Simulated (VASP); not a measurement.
# Band-edge properties of NaCl (Pm-3m), part 2 of 2

The runs below take NaCl at its given cell and follow the band edges through several levels. The start is a computed cell from the Materials Project.

VASP 6.6.1, plane waves and PAW; the level of theory is named at each step.

So far, least gap on mesh and path (eV): 3.83 in steps 3, 5 and 8.

## 10. Bands of the strained cell, strain hydrostatic -0.5 %

The gap is read at the strained, relaxed geometry.

Input file INCAR:

```
SYSTEM = NaCl
PREC = Accurate
ENCUT = 400
EDIFF = 1E-06
NELM = 100
ISMEAR = 0
SIGMA = 0.02
LREAL = .FALSE.
ALGO = Normal
GGA = PS
NBANDS = 19
LORBIT = 11
LWAVE = .FALSE.
LCHARG = .FALSE.
KPAR = 4
ISIF = 2
```

Input file POSCAR:

```
NaCl
1.0
    3.4846790500      0.0000000000      0.0000000000
    0.0000000000      3.4846790500      0.0000000000
    0.0000000000      0.0000000000      3.4846790500
Na Cl
1 1
Direct
    0.0000000000      0.0000000000      0.0000000000
    0.5000000000      0.5000000000      0.5000000000
```

Input file KPOINTS:

```
Automatic mesh
0
Gamma
8 8 8
0 0 0
```

Input file KPOINTS_OPT:

```
Line mode
16
Line-mode
Reciprocal
  0.00000000   0.00000000   0.00000000 GAMMA
  0.00000000   0.50000000   0.00000000 X

  0.00000000   0.50000000   0.00000000 X
  0.50000000   0.50000000   0.00000000 M

  0.50000000   0.50000000   0.00000000 M
  0.00000000   0.00000000   0.00000000 GAMMA

  0.00000000   0.00000000   0.00000000 GAMMA
  0.50000000   0.50000000   0.50000000 R

  0.50000000   0.50000000   0.50000000 R
  0.00000000   0.50000000   0.00000000 X

  0.50000000   0.50000000   0.00000000 M
  0.50000000   0.50000000   0.50000000 R
```

Potentials, in the order of the species: Na_pv and Cl (PBE family, release 64).

On the command line:

```sh
mpirun -np 4 vasp_std
```

Elapsed: 7.2 s, on 4 MPI ranks of AMD EPYC 9R14 (Zen 4), shared host; peak memory 0.49 GiB.

This step gave:

- SCF cycles: 11
- bands: 19
- Fermi energy: 0.6952 eV
- pressure: -1.052 GPa
- least gap on mesh and path: 3.882 eV
- least direct gap on mesh and path: 4.395 eV

Electronic bands along the path, in eV, zero at the valence-band top; v1 is the highest filled band, c1 the lowest empty one:

```csv
point,v3,v2,v1,c1,c2,c3,c4
Γ,-0.51,-0.51,-0.51,3.88,8.39,8.39,15.72
0.47 of the way,-1.87,-0.41,-0.41,5.12,8.99,9.24,13.18
X,-3.07,-0.27,-0.27,6.79,8.59,10.37,11.80
0.47 of the way,-2.78,-1.34,-0.15,7.02,8.01,10.74,11.34
M,-2.36,-2.36,0.00,5.42,9.76,10.96,10.96
0.47 of the way,-1.98,-1.66,-0.24,6.49,8.51,10.29,11.78
Γ,-0.51,-0.51,-0.51,3.88,8.39,8.39,15.72
0.47 of the way,-1.69,-1.32,-1.32,6.81,9.44,9.44,11.41
R,-1.93,-1.93,-1.93,6.96,6.96,6.96,11.78
0.53 of the way,-2.53,-1.25,-1.11,7.05,8.45,8.83,12.21
X,-3.07,-0.27,-0.27,6.79,8.59,10.37,11.80
jump to M,-2.36,-2.36,0.00,5.42,9.76,10.96,10.96
0.47 of the way,-2.18,-2.18,-0.96,5.98,8.51,8.51,12.00
R,-1.93,-1.93,-1.93,6.96,6.96,6.96,11.78
```

Of the projections kept (Na, Cl), the largest for each band there; the rest of the weight can lie on other orbitals:

```csv
point,v3,v2,v1,c1,c2,c3,c4
Γ,Cl 0.99,Cl 0.99,Cl 0.99,Na 0.58,-,-,Na 0.68
X,Cl 0.93,Cl 1.00,Cl 1.00,Na 0.51,Cl 0.55,-,Na 1.00
M,Cl 0.97,Cl 0.97,Cl 1.00,Na 1.00,Cl 1.00,Cl 0.58,Cl 0.58
Γ,Cl 0.99,Cl 0.99,Cl 0.99,Na 0.58,-,-,Na 0.68
R,Cl 1.00,Cl 1.00,Cl 1.00,Na 1.00,Na 1.00,Na 1.00,Na 1.00
X,Cl 0.93,Cl 1.00,Cl 1.00,Na 0.51,Cl 0.55,-,Na 1.00
```

The path shows an indirect gap of 3.88 eV (valence top at M, conduction bottom at Γ). The least direct gap is 4.39 eV.

## 11. Strained cell, atoms relaxed, strain hydrostatic 0.5 %

INCAR: that of step 10 with these lines changed.

```diff
@@ -10,3 +10,3 @@
 GGA = PS
-NBANDS = 19
+NBANDS = 13
 LORBIT = 11
@@ -15,2 +15,5 @@
 KPAR = 4
+IBRION = 2
+NSW = 30
 ISIF = 2
+EDIFFG = -0.003
```

Input file POSCAR:

```
NaCl
1.0
    3.5197009500      0.0000000000      0.0000000000
    0.0000000000      3.5197009500      0.0000000000
    0.0000000000      0.0000000000      3.5197009500
Na Cl
1 1
Direct
    0.0000000000      0.0000000000      0.0000000000
    0.5000000000      0.5000000000      0.5000000000
```

KPOINTS is that of step 10.

On the command line:

```sh
mpirun -np 4 vasp_std
```

Elapsed: 3 s, on 4 MPI ranks; peak memory 0.43 GiB; 8.7 s of CPU time.

The forces vanish from the start, and no atom moves.

## 12. Bands of the strained cell, strain hydrostatic 0.5 %

INCAR: that of step 11 with these lines changed.

```diff
@@ -10,3 +10,3 @@
 GGA = PS
-NBANDS = 13
+NBANDS = 19
 LORBIT = 11
@@ -15,5 +15,2 @@
 KPAR = 4
-IBRION = 2
-NSW = 30
 ISIF = 2
-EDIFFG = -0.003
```

POSCAR is that of step 11.

KPOINTS is that of step 11.

KPOINTS_OPT is that of step 10.

On the command line:

```sh
mpirun -np 4 vasp_std
```

Wall time 7.4 s (4 MPI ranks); peak memory 0.51 GiB; 26 s of CPU time.

Electronic bands along the path, in eV, zero at the valence-band top; v1 is the highest filled band, c1 the lowest empty one:

```
          point     v3     v2     v1    c1    c2     c3     c4
              Γ  -0.49  -0.49  -0.49  3.79  8.42   8.42  15.44
0.53 of the way  -2.03  -0.36  -0.36  5.27  9.18   9.20  12.76
              X  -2.94  -0.25  -0.25  6.69  8.39  10.38  11.73
0.53 of the way  -2.59  -1.48  -0.12  6.64  8.17  10.59  11.40
              M  -2.25  -2.25   0.00  5.43  9.70  10.77  10.77
0.47 of the way  -1.89  -1.58  -0.23  6.36  8.47  10.17  11.71
              Γ  -0.49  -0.49  -0.49  3.79  8.42   8.42  15.44
0.47 of the way  -1.62  -1.25  -1.25  6.67  9.37   9.37  11.28
              R  -1.83  -1.83  -1.83  6.96  6.96   6.96  11.55
0.53 of the way  -2.42  -1.19  -1.05  6.98  8.43   8.70  12.11
              X  -2.94  -0.25  -0.25  6.69  8.39  10.38  11.73
      jump to M  -2.25  -2.25   0.00  5.43  9.70  10.77  10.77
0.47 of the way  -2.08  -2.08  -0.92  5.98  8.46   8.46  11.86
              R  -1.83  -1.83  -1.83  6.96  6.96   6.96  11.55
```

Of the projections kept (Na, Cl), the largest for each band there; the rest of the weight can lie on other orbitals:

```csv
point,v3,v2,v1,c1,c2,c3,c4
Γ,Cl 0.99,Cl 0.99,Cl 0.99,Na 0.59,-,-,Na 0.67
X,Cl 0.94,Cl 1.00,Cl 1.00,Na 0.51,Cl 0.55,-,Na 1.00
M,Cl 0.97,Cl 0.97,Cl 1.00,Na 1.00,Cl 1.00,Cl 0.59,Cl 0.59
Γ,Cl 0.99,Cl 0.99,Cl 0.99,Na 0.59,-,-,Na 0.67
R,Cl 1.00,Cl 1.00,Cl 1.00,Na 1.00,Na 1.00,Na 1.00,Na 1.00
X,Cl 0.94,Cl 1.00,Cl 1.00,Na 0.51,Cl 0.55,-,Na 1.00
```

The path shows an indirect gap of 3.79 eV (valence top at M, conduction bottom at Γ). The least direct gap is 4.28 eV.

## 13. Strained cell, atoms relaxed, strain along x -0.5 %

INCAR: that of step 12 with these lines changed.

```diff
@@ -10,3 +10,3 @@
 GGA = PS
-NBANDS = 19
+NBANDS = 13
 LORBIT = 11
@@ -15,2 +15,5 @@
 KPAR = 4
+IBRION = 2
+NSW = 30
 ISIF = 2
+EDIFFG = -0.003
```

Input file POSCAR:

```
NaCl
1.0
    3.4846790500      0.0000000000      0.0000000000
    0.0000000000      3.5021900000      0.0000000000
    0.0000000000      0.0000000000      3.5021900000
Na Cl
1 1
Direct
    0.0000000000      0.0000000000      0.0000000000
    0.5000000000      0.5000000000      0.5000000000
```

KPOINTS is that of step 12.

On the command line:

```sh
mpirun -np 4 vasp_std
```

Wall time 4.6 s (4 MPI ranks); peak memory 0.48 GiB.

The run keeps the 16 symmetry operations of its start, so it cannot find a distortion of lower symmetry.

The forces vanish from the start, and no atom moves.

## 14. Bands of the strained cell, strain along x -0.5 %

INCAR: that of step 13 with these lines changed.

```diff
@@ -10,3 +10,3 @@
 GGA = PS
-NBANDS = 13
+NBANDS = 19
 LORBIT = 11
@@ -15,5 +15,2 @@
 KPAR = 4
-IBRION = 2
-NSW = 30
 ISIF = 2
-EDIFFG = -0.003
```

POSCAR is that of step 13.

KPOINTS is that of step 13.

Input file KPOINTS_OPT:

```
Line mode
16
Line-mode
Reciprocal
  0.00000000   0.00000000   0.00000000 GAMMA
  0.00000000   0.00000000   0.50000000 X

  0.00000000   0.00000000   0.50000000 X
  0.00000000   0.50000000   0.50000000 M

  0.00000000   0.50000000   0.50000000 M
  0.00000000   0.00000000   0.00000000 GAMMA

  0.00000000   0.00000000   0.00000000 GAMMA
  0.50000000   0.00000000   0.00000000 Z

  0.50000000   0.00000000   0.00000000 Z
  0.50000000   0.00000000   0.50000000 R

  0.50000000   0.00000000   0.50000000 R
  0.50000000   0.50000000   0.50000000 A

  0.50000000   0.50000000   0.50000000 A
  0.50000000   0.00000000   0.00000000 Z

  0.00000000   0.00000000   0.50000000 X
  0.50000000   0.00000000   0.50000000 R

  0.00000000   0.50000000   0.50000000 M
  0.50000000   0.50000000   0.50000000 A
```

On the command line:

```sh
mpirun -np 4 vasp_std
```

It took 12 s on 4 MPI ranks; peak memory 0.58 GiB.

Within 0.02 Å the cell has space group Pm-3m; at a tight tolerance a small distortion makes it P4/mmm.

Electronic bands along the path, in eV, zero at the valence-band top; v1 is the highest filled band, c1 the lowest empty one:

```
          point     v3     v2     v1    c1    c2     c3     c4
              Γ  -0.54  -0.54  -0.50  3.83  8.36   8.41  15.58
0.47 of the way  -1.87  -0.44  -0.39  5.07  8.99   9.18  13.08
              X  -3.04  -0.30  -0.26  6.74  8.49  10.36  11.72
0.47 of the way  -2.76  -1.35  -0.15  6.96  7.97  10.67  11.28
              M  -2.35  -2.35   0.00  5.38  9.75  10.89  10.89
0.47 of the way  -1.98  -1.66  -0.23  6.43  8.48  10.22  11.71
              Γ  -0.54  -0.54  -0.50  3.83  8.36   8.41  15.58
0.47 of the way  -1.85  -0.43  -0.43  5.06  8.96   9.24  13.11
              Z  -3.04  -0.29  -0.29  6.72  8.52  10.35  11.73
0.47 of the way  -2.76  -1.33  -0.18  6.99  7.94  10.68  11.28
              R  -2.35  -2.33  -0.03  5.41  9.70  10.85  10.90
0.47 of the way  -2.17  -2.16  -0.97  5.96  8.46   8.47  11.90
              A  -1.93  -1.91  -1.91  6.94  6.94   6.94  11.68
0.47 of the way  -2.40  -1.40  -1.27  6.86  8.07   8.72  12.17
              Z  -3.04  -0.29  -0.29  6.72  8.52  10.35  11.73
      jump to X  -3.04  -0.30  -0.26  6.74  8.49  10.36  11.72
0.47 of the way  -2.75  -1.33  -0.18  7.00  7.95  10.65  11.33
              R  -2.35  -2.33  -0.03  5.41  9.70  10.85  10.90
      jump to M  -2.35  -2.35   0.00  5.38  9.75  10.89  10.89
0.53 of the way  -2.12  -2.12  -1.16  6.10  8.15   8.15  12.55
              A  -1.93  -1.91  -1.91  6.94  6.94   6.94  11.68
```

Of the projections kept (Na, Cl), the largest for each band there; the rest of the weight can lie on other orbitals:

```
point       v3       v2       v1       c1       c2       c3       c4
    Γ  Cl 0.99  Cl 0.99  Cl 0.99  Na 0.58        -        -  Na 0.67
    X  Cl 0.93  Cl 1.00  Cl 1.00  Na 0.51  Cl 0.55        -  Na 1.00
    M  Cl 0.97  Cl 0.97  Cl 1.00  Na 1.00  Cl 1.00  Cl 0.59  Cl 0.59
    Γ  Cl 0.99  Cl 0.99  Cl 0.99  Na 0.58        -        -  Na 0.67
    Z  Cl 0.93  Cl 1.00  Cl 1.00  Na 0.51  Cl 0.55        -  Na 1.00
    R  Cl 0.97  Cl 0.97  Cl 1.00  Na 1.00  Cl 1.00  Cl 0.58  Cl 0.58
```

## 15. Strained cell, atoms relaxed, strain along x 0.5 %

INCAR: that of step 14 with these lines changed.

```diff
@@ -10,3 +10,3 @@
 GGA = PS
-NBANDS = 19
+NBANDS = 13
 LORBIT = 11
@@ -15,2 +15,5 @@
 KPAR = 4
+IBRION = 2
+NSW = 30
 ISIF = 2
+EDIFFG = -0.003
```

POSCAR: that of step 14 with these lines changed.

```diff
@@ -2,3 +2,3 @@
 1.0
-    3.4846790500      0.0000000000      0.0000000000
+    3.5197009500      0.0000000000      0.0000000000
     0.0000000000      3.5021900000      0.0000000000
```

KPOINTS is that of step 14.

On the command line:

```sh
mpirun -np 4 vasp_std
```

Run time: 4.6 s. Hardware: 4 MPI ranks; peak memory 0.47 GiB; 15 s of CPU time.

The forces vanish from the start, and no atom moves.

## 16. Bands of the strained cell, strain along x 0.5 %

INCAR: that of step 15 with these lines changed.

```diff
@@ -10,3 +10,3 @@
 GGA = PS
-NBANDS = 13
+NBANDS = 19
 LORBIT = 11
@@ -15,5 +15,2 @@
 KPAR = 4
-IBRION = 2
-NSW = 30
 ISIF = 2
-EDIFFG = -0.003
```

POSCAR is that of step 15.

KPOINTS is that of step 15.

KPOINTS_OPT is that of step 14.

On the command line:

```sh
mpirun -np 4 vasp_std
```

It took 12 s on 4 MPI ranks; peak memory 0.6 GiB.

The electronic bands at the labelled points (eV, zero at the valence-band top; v1 is the highest filled band, c1 the lowest empty one):

```
          point     v3     v2     v1    c1    c2     c3     c4
              Γ  -0.53  -0.49  -0.49  3.81  8.38   8.43  15.47
0.47 of the way  -1.82  -0.43  -0.39  5.04  8.98   9.20  13.04
              X  -2.99  -0.29  -0.25  6.71  8.45  10.37  11.68
0.47 of the way  -2.71  -1.30  -0.18  6.99  7.91  10.62  11.30
              M  -2.30  -2.30  -0.03  5.43  9.68  10.82  10.82
0.47 of the way  -1.93  -1.61  -0.27  6.39  8.47  10.22  11.75
              Γ  -0.53  -0.49  -0.49  3.81  8.38   8.43  15.47
0.47 of the way  -1.84  -0.39  -0.39  5.05  9.01   9.15  13.10
              Z  -2.99  -0.26  -0.26  6.72  8.42  10.37  11.77
0.47 of the way  -2.71  -1.31  -0.15  6.96  7.95  10.61  11.30
              R  -2.31  -2.29   0.00  5.41  9.72  10.80  10.85
0.53 of the way  -2.08  -2.07  -1.13  6.11  8.14   8.14  12.48
              A  -1.88  -1.88  -1.86  6.95  6.95   6.96  11.62
0.47 of the way  -2.34  -1.38  -1.24  6.84  8.08   8.73  12.19
              Z  -2.99  -0.26  -0.26  6.72  8.42  10.37  11.77
      jump to X  -2.99  -0.29  -0.25  6.71  8.45  10.37  11.68
0.47 of the way  -2.71  -1.31  -0.14  6.95  7.93  10.65  11.26
              R  -2.31  -2.29   0.00  5.41  9.72  10.80  10.85
      jump to M  -2.30  -2.30  -0.03  5.43  9.68  10.82  10.82
0.47 of the way  -2.12  -2.12  -0.95  5.98  8.45   8.45  11.84
              A  -1.88  -1.88  -1.86  6.95  6.95   6.96  11.62
```

Of the projections kept (Na, Cl), the largest for each band there; the rest of the weight can lie on other orbitals:

```
point       v3       v2       v1       c1       c2       c3       c4
    Γ  Cl 0.99  Cl 0.99  Cl 0.99  Na 0.59        -        -  Na 0.67
    X  Cl 0.93  Cl 1.00  Cl 1.00  Na 0.51  Cl 0.55        -  Na 1.00
    M  Cl 0.97  Cl 0.97  Cl 1.00  Na 1.00  Cl 1.00  Cl 0.58  Cl 0.58
    Γ  Cl 0.99  Cl 0.99  Cl 0.99  Na 0.59        -        -  Na 0.67
    Z  Cl 0.93  Cl 1.00  Cl 1.00  Na 0.50  Cl 0.55        -  Na 1.00
    R  Cl 0.97  Cl 0.97  Cl 1.00  Na 1.00  Cl 1.00  Cl 0.59  Cl 0.59
```

On this path the gap is indirect, 3.81 eV, with the valence top at R and the conduction bottom at Γ. The least direct gap is 4.30 eV.

## 17. Deformation of the gap

This step: gap under strain, PBEsol; plane waves and PAW (VASP 6.6.1).

The slopes are differences of the gaps above.

This step runs nothing: it gathers the runs above.

Linear strain along the axis, or along all three; slopes differ where strain splits an edge or moves it to another point. Gap under strain:

| strain | gap at -0.5 % (eV) | gap unstrained (eV) | gap at +0.5 % (eV) | slope under compression (eV per unit strain) | slope under tension (eV per unit strain) |
| --- | --- | --- | --- | --- | --- |
| hydrostatic | 3.882 | 3.834 | 3.788 | -9.54 | -9.28 |
| along x | 3.83 | 3.834 | 3.808 | 0.92 | -5.16 |

## 18. Orbitals for bands with HSE06

This step: PBE; plane waves and PAW (Na_pv, Cl) (VASP 6.6.1).

The hybrid starts from PBE orbitals, which saves many expensive cycles.

Input file INCAR:

```
SYSTEM = NaCl
PREC = Accurate
ENCUT = 400
EDIFF = 1E-05
NELM = 100
ISMEAR = 0
SIGMA = 0.02
LREAL = .FALSE.
ALGO = Normal
GGA = PE
NBANDS = 13
LORBIT = 11
LWAVE = .TRUE.
LCHARG = .FALSE.
KPAR = 4
```

POSCAR: that of step 16 with these lines changed.

```diff
@@ -2,3 +2,3 @@
 1.0
-    3.5197009500      0.0000000000      0.0000000000
+    3.5021900000      0.0000000000      0.0000000000
     0.0000000000      3.5021900000      0.0000000000
```

Input file KPOINTS:

```
Automatic mesh
0
Gamma
4 4 4
0 0 0
```

On the command line:

```sh
mpirun -np 4 vasp_std
```

Elapsed: 1.8 s, on 4 MPI ranks; peak memory 0.41 GiB.

A gap read on the k-mesh alone can miss the band edges.

This step gave:

| Property | Result |
| --- | --- |
| bands | 13 |
| irreducible k-points | 10 |
| symmetry operations | 48 |
| free energy (TOTEN) | -6.460 eV |
| Fermi energy | 0.5502 eV |
| pressure | 0.004631 GPa |
| gap on the k-mesh | 3.967 eV |
| least direct gap on the k-mesh | 4.458 eV |

At this level the gap is 3.97 eV on the k-mesh of the self-consistent run, which can miss the band edges.

## 19. Bands with HSE06

This step: HSE06; plane waves and PAW (Na_pv, Cl) (VASP 6.6.1).

A quarter of screened exact exchange corrects much of the semilocal gap error; its cost forces a coarser mesh.

Input file INCAR:

```
SYSTEM = NaCl
PREC = Accurate
ENCUT = 400
EDIFF = 1E-06
NELM = 100
ISMEAR = 0
SIGMA = 0.02
LREAL = .FALSE.
ALGO = Normal
LHFCALC = .TRUE.
AEXX = 0.25
GGA = PE
HFSCREEN = 0.2
LASPH = .TRUE.
NBANDS = 13
PRECFOCK = Fast
LORBIT = 11
LWAVE = .FALSE.
LCHARG = .FALSE.
KPAR = 4
ISIF = 2
```

POSCAR is that of step 18.

KPOINTS is that of step 18.

Input file KPOINTS_OPT:

```
Line mode
8
Line-mode
Reciprocal
  0.00000000   0.00000000   0.00000000 GAMMA
  0.00000000   0.50000000   0.00000000 X

  0.00000000   0.50000000   0.00000000 X
  0.50000000   0.50000000   0.00000000 M

  0.50000000   0.50000000   0.00000000 M
  0.00000000   0.00000000   0.00000000 GAMMA

  0.00000000   0.00000000   0.00000000 GAMMA
  0.50000000   0.50000000   0.50000000 R

  0.50000000   0.50000000   0.50000000 R
  0.00000000   0.50000000   0.00000000 X

  0.50000000   0.50000000   0.00000000 M
  0.50000000   0.50000000   0.50000000 R
```

The WAVECAR or CHGCAR of an earlier step is read.

On the command line:

```sh
mpirun -np 4 vasp_std
```

Wall time 72 s (4 MPI ranks); peak memory 0.84 GiB.

The k-mesh is coarse for exact exchange; levels may shift by about 0.1 eV on a finer one.

Numbers from this step:

- SCF cycles: 7
- free energy (TOTEN): -7.567 eV
- Fermi energy: -0.384 eV
- pressure: -0.5550 GPa
- least gap on mesh and path: 5.306 eV
- least direct gap on mesh and path: 5.839 eV

The electronic bands at the labelled points (eV, zero at the valence-band top; v1 is the highest filled band, c1 the lowest empty one):

| point | v3 | v2 | v1 | c1 | c2 | c3 | c4 |
| --- | --- | --- | --- | --- | --- | --- | --- |
| Γ | -0.53 | -0.53 | -0.53 | 5.31 | 9.94 | 9.94 | 17.42 |
| 0.57 of the way | -2.29 | -0.38 | -0.38 | 6.98 | 10.85 | 10.87 | 14.34 |
| X | -3.14 | -0.28 | -0.28 | 8.30 | 10.11 | 11.98 | 13.41 |
| 0.43 of the way | -2.89 | -1.24 | -0.17 | 8.69 | 9.40 | 12.35 | 12.87 |
| M | -2.44 | -2.44 | 0.00 | 6.86 | 11.36 | 12.59 | 12.59 |
| 0.43 of the way | -2.08 | -1.81 | -0.22 | 8.07 | 9.90 | 12.03 | 13.49 |
| Γ | -0.53 | -0.53 | -0.53 | 5.31 | 9.94 | 9.94 | 17.43 |
| 0.43 of the way | -1.62 | -1.26 | -1.26 | 8.05 | 11.13 | 11.13 | 13.09 |
| R | -2.00 | -2.00 | -2.00 | 8.45 | 8.45 | 8.45 | 13.28 |
| 0.57 of the way | -2.67 | -1.16 | -1.03 | 8.63 | 10.21 | 10.27 | 13.81 |
| X | -3.14 | -0.28 | -0.28 | 8.30 | 10.11 | 11.98 | 13.41 |
| jump to M | -2.44 | -2.44 | 0.00 | 6.86 | 11.36 | 12.59 | 12.59 |
| 0.57 of the way | -2.18 | -2.18 | -1.31 | 7.68 | 9.51 | 9.51 | 14.61 |
| R | -2.00 | -2.00 | -2.00 | 8.45 | 8.45 | 8.45 | 13.28 |

Of the projections kept (Na, Cl), the largest for each band there; the rest of the weight can lie on other orbitals:

| point | v3 | v2 | v1 | c1 | c2 | c3 | c4 |
| --- | --- | --- | --- | --- | --- | --- | --- |
| Γ | Cl 0.99 | Cl 0.99 | Cl 0.99 | Na 0.61 | - | - | Na 0.68 |
| X | Cl 0.94 | Cl 1.00 | Cl 1.00 | Na 0.51 | Cl 0.51 | - | Na 1.00 |
| M | Cl 0.98 | Cl 0.98 | Cl 1.00 | Na 1.00 | Cl 1.00 | Cl 0.57 | Cl 0.57 |
| Γ | Cl 0.99 | Cl 0.99 | Cl 0.99 | Na 0.61 | - | - | Na 0.68 |
| R | Cl 1.00 | Cl 1.00 | Cl 1.00 | Na 1.00 | Na 1.00 | Na 1.00 | Na 1.00 |
| X | Cl 0.94 | Cl 1.00 | Cl 1.00 | Na 0.51 | Cl 0.51 | - | Na 1.00 |

At this level the gap is 5.31 eV.

## 20. Summary of results

```json
{
 "gap, PBEsol": "3.83 eV",
 "gap with spin-orbit coupling": "3.83 eV",
 "gap, HSE06 without spin-orbit coupling": "5.31 eV",
 "electron masses, over edge bands and x, y, z, with spin-orbit coupling": "0.36 to 0.36 electron masses",
 "hole masses, over edge bands and x, y, z, with spin-orbit coupling": "0.52 to 4.5 electron masses",
 "mean electronic dielectric constant": "2.75"
}
```

In this Pm-3m structure, which need not be the stable phase, the PBEsol gap is 3.83 eV and indirect; the smallest direct gap is 4.33 eV. Spin-orbit coupling changes the gap by -0.00 eV. HSE06, on a coarser mesh, gives 5.31 eV, 1.47 eV more. The two step lengths give masses within 0 % of each other, so the edges are near parabolic along x, y and z; other directions were not tested. Stretching all axes by 0.5 % moves the gap by -46 meV. Where a small direct gap sets a mass, a semilocal functional that makes the gap too small makes the mass too light; phonons, excitons and temperature are left out.

[Lines on the potential files, build, host, timing and source positions are cut from VASP's logs without a mark.]

[Logs are printed without paths, hosts, clocks, repeated set-up lines and the standing remarks that a program may print on its own settings, such as how far it seeks lower states.]

[Hosts, paths, dates, database ids (printed as entryN), source tags and the programs' standing remarks are cut or masked in the printed files.]

[In band tables of VASP the shares of atoms and orbitals are scaled to a sum of 1 inside the atoms' spheres.]
